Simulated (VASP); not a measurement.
# ZrO2 with optB86b-vdW: from relaxation to properties, part 4 of 4

What structure does ZrO2 take at this level, and what are its properties? The start is a cell from a database of measured crystal structures.

VASP 6.6.1; optB86b-vdW; plane waves and PAW (Zr_sv, O).

So far. Step 11 (Volume scan with optB86b-vdW (run 5)): The run ends at a pressure of -4.76 GPa.

## (12) Volume scan with optB86b-vdW (run 6) (continued)

Parts of OUTCAR (step 12):

```text
  Total       -1.9273248     -1.9273248     -1.9273248      0.0000000      0.0000000     -0.0000000
  in kB      -89.8204058    -89.8204058    -89.8204058      0.0000000      0.0000000     -0.0000000
  external PRESSURE =     -89.8204058 kB  Pullay stress =       0.0000000 kB

 POSITION                                       TOTAL-FORCE (eV/Angst)
 -----------------------------------------------------------------------------------
      0.00000      0.00000      0.00000         0.000000      0.000000      0.000000
      1.29040      1.29040      1.29040         0.000000     -0.000000      0.000000
      3.87119      3.87119      3.87119        -0.000000      0.000000     -0.000000
 -----------------------------------------------------------------------------------
    total drift:                                0.000000      0.000000      0.000000

  FREE ENERGIE OF THE ION-ELECTRON SYSTEM (eV)
  ---------------------------------------------------
  free  energy   TOTEN  =       -23.2444530567 eV

  energy  without entropy=      -23.2444530567  energy(sigma->0) =      -23.24445306

[... 1 part as in an earlier step ...]

[... 2 further parts left out ...]
[key lines of the parts left out:]
E-fermi :   6.9080
```

The pressure falls from -4.76 to -8.98 GPa.

The run ends at a pressure of -8.98 GPa.

## (13) Volume scan with optB86b-vdW (run 7)

A prediction first. A parabola through the 6 pressures of evenly scaled cells so far, P = -0.08 -247.9 t +543 t² GPa with t = ln(V/V₁) and V₁ the volume at scale 1, gives -12.68 GPa at t = +0.0583.

The input, INCAR:

```
SYSTEM = ZrO2
PREC = Accurate
ENCUT = 520
EDIFF = 1E-06
NELM = 100
ISMEAR = 0
SIGMA = 0.05
LREAL = .FALSE.
ALGO = Normal
GGA = MK
AGGAC = 0
LUSE_VDW = .TRUE.
PARAM1 = 0.1234
PARAM2 = 1
LASPH = .TRUE.
NBANDS = 18
LORBIT = 11
LWAVE = .FALSE.
LCHARG = .FALSE.
KPAR = 2
ISIF = 2
```

The input, POSCAR:

```
ZrO2
1.0
    0.0000000000      2.5972335544      2.5972335544
    2.5972335544      0.0000000000      2.5972335544
    2.5972335544      2.5972335544      0.0000000000
Zr O
1 2
Direct
    0.0000000000      0.0000000000      0.0000000000
    0.2500000000      0.2500000000      0.2500000000
    0.7500000000      0.7500000000      0.7500000000
```

The input, KPOINTS:

```
Automatic mesh
0
Gamma
7 7 7
0 0 0
```

Potentials, in the order of the species: Zr_sv and O (PBE family, release 64).

Launch:

```sh
> mpirun -np 2 vasp_std
```

Output:

```text
[... set-up lines as in an earlier step ...]
 entering main loop
       N       E                     dE             d eps       ncg     rms          rms(c)
DAV:   1     0.181984627438E+03    0.18198E+03   -0.14047E+04   720   0.135E+03
DAV:   2    -0.205640690034E+02   -0.20255E+03   -0.19549E+03   876   0.351E+02
DAV:   3    -0.294787475501E+02   -0.89147E+01   -0.88710E+01  1006   0.702E+01
DAV:   4    -0.297162136087E+02   -0.23747E+00   -0.23734E+00   974   0.928E+00
[...]
DAV:  12    -0.232003353239E+02    0.76416E-04   -0.32653E-04   796   0.160E-01    0.155E-02
DAV:  13    -0.232003338459E+02    0.14780E-05   -0.76166E-06   820   0.251E-02    0.225E-03
DAV:  14    -0.232003341399E+02   -0.29398E-06   -0.84925E-07   638   0.648E-03
   1 F= -.23200334E+02 E0= -.23200334E+02  d E =-.886822E-14
```

Wall time 30 s (2 MPI ranks of Intel Xeon 6975P-C (Granite Rapids), shared host); peak memory 0.62 GiB; 58 s of CPU time.

OUTCAR, selected parts (step 13):

```text
  Total       -2.8038226     -2.8038226     -2.8038226     -0.0000000      0.0000000      0.0000000
  in kB     -128.2029736   -128.2029736   -128.2029736     -0.0000000      0.0000000      0.0000000
  external PRESSURE =    -128.2029736 kB  Pullay stress =       0.0000000 kB

 POSITION                                       TOTAL-FORCE (eV/Angst)
 -----------------------------------------------------------------------------------
      0.00000      0.00000      0.00000         0.000000      0.000000      0.000000
      1.29862      1.29862      1.29862         0.000000      0.000000     -0.000000
      3.89585      3.89585      3.89585        -0.000000     -0.000000      0.000000
 -----------------------------------------------------------------------------------
    total drift:                                0.000000      0.000000      0.000000

  FREE ENERGIE OF THE ION-ELECTRON SYSTEM (eV)
  ---------------------------------------------------
  free  energy   TOTEN  =       -23.2003341399 eV

  energy  without entropy=      -23.2003341399  energy(sigma->0) =      -23.20033414

[... 1 part as in an earlier step ...]

[... 2 further parts left out ...]
[key lines of the parts left out:]
E-fermi :   6.6004
```

The pressure falls from -8.98 to -12.82 GPa. The parabola predicted -12.68 GPa, +0.14 GPa off.

## (14) The series together

Times are for 2 MPI ranks of Intel Xeon 6975P-C (Granite Rapids), shared host. The series side by side:

```tsv
no.	volume scale	energy above the lowest point (meV/atom)	pressure (GPa)	gap on the k-mesh (eV)	time	memory (GiB)
1	0.94	34.91	17.35	3.606	24 s	0.62
2	0.96	15.15	10.92	3.548	31 s	0.62
3	0.98	3.81	5.138	3.489	29 s	0.62
4	1	0	-0.06925	3.432	33 s	0.62
5	1.02	3.03	-4.759	3.375	29 s	0.62
6	1.04	12.2	-8.982	3.317	30 s	0.61
7	1.06	26.91	-12.82	3.261	30 s	0.62
```

## (15) Fit for optB86b-vdW

This step: Birch-Murnaghan fit, optB86b-vdW; plane waves and PAW (VASP 6.6.1).

Derived from the runs above.

This step gave:

| Quantity | Value |
| --- | --- |
| pressure derivative of the bulk modulus | 4.201 |
| r.m.s. error of the fit | 4.76e-6 eV/atom |
| minimum inside the sampled range | yes |
| bulk modulus | 246.7 GPa |
| equilibrium volume of the fit | 11.03 Å³/atom |

Energy above the fitted minimum against volume:

```tsv
volume (Å³/atom)	energy above the fitted minimum (eV/atom)
10.358	0.0349
10.578	0.0151
10.799	0.00381
11.019	8.7e-7
11.239	0.00303
11.460	0.0122
11.680	0.0269
```

The fitted volume lies +0.08 % from the relaxed one.

## (16) Outcome

- relaxed volume: 11.02 Å³/atom
- relaxed conventional cell a, b, c: 5.095, 5.095, 5.095 Å
- space group after relaxing, within 0.02 Å: Fm-3m (No. 225)
- band gap: 3.34 eV, indirect (least direct gap of that run 3.77 eV)
- gap among the points of the DOS mesh alone, an upper bound: 3.34 eV
- bulk modulus from the fit: 247 GPa
- volume from the fit: 11.0 Å³/atom

What this shows: With optB86b-vdW, ZrO2 relaxes to 11.02 Å³/atom in space group Fm-3m (held by the symmetry of the run), has an indirect gap of 3.34 eV and has a bulk modulus of 247 GPa. Against the listed cell the volume lies -2.8 %. Band structure (optB86b-vdW): The path shows an indirect gap of 3.34 eV (valence top at X, conduction bottom at Γ). The least direct gap is 3.77 eV. Semilocal functionals usually underestimate gaps. Spin-orbit coupling is left out; it would split some degenerate bands. No search among competing phases was made, and a listed structure need not be the one stable at ambient conditions. All values are for a static lattice at zero temperature.

[Lines on the potential files, build, host, timing and source positions are cut from VASP's logs without a mark.]

[Logs are printed without paths, hosts, clocks, repeated set-up lines and the standing remarks that a program may print on its own settings, such as how far it seeks lower states.]

[Hosts, paths, dates, database ids (printed as entryN), source tags and the programs' standing remarks are cut or masked in the printed files.]

[A measured line is paired with the nearest computed mode of its activity, which favours agreement.]

[In band tables of VASP the shares of atoms and orbitals are scaled to a sum of 1 inside the atoms' spheres.]
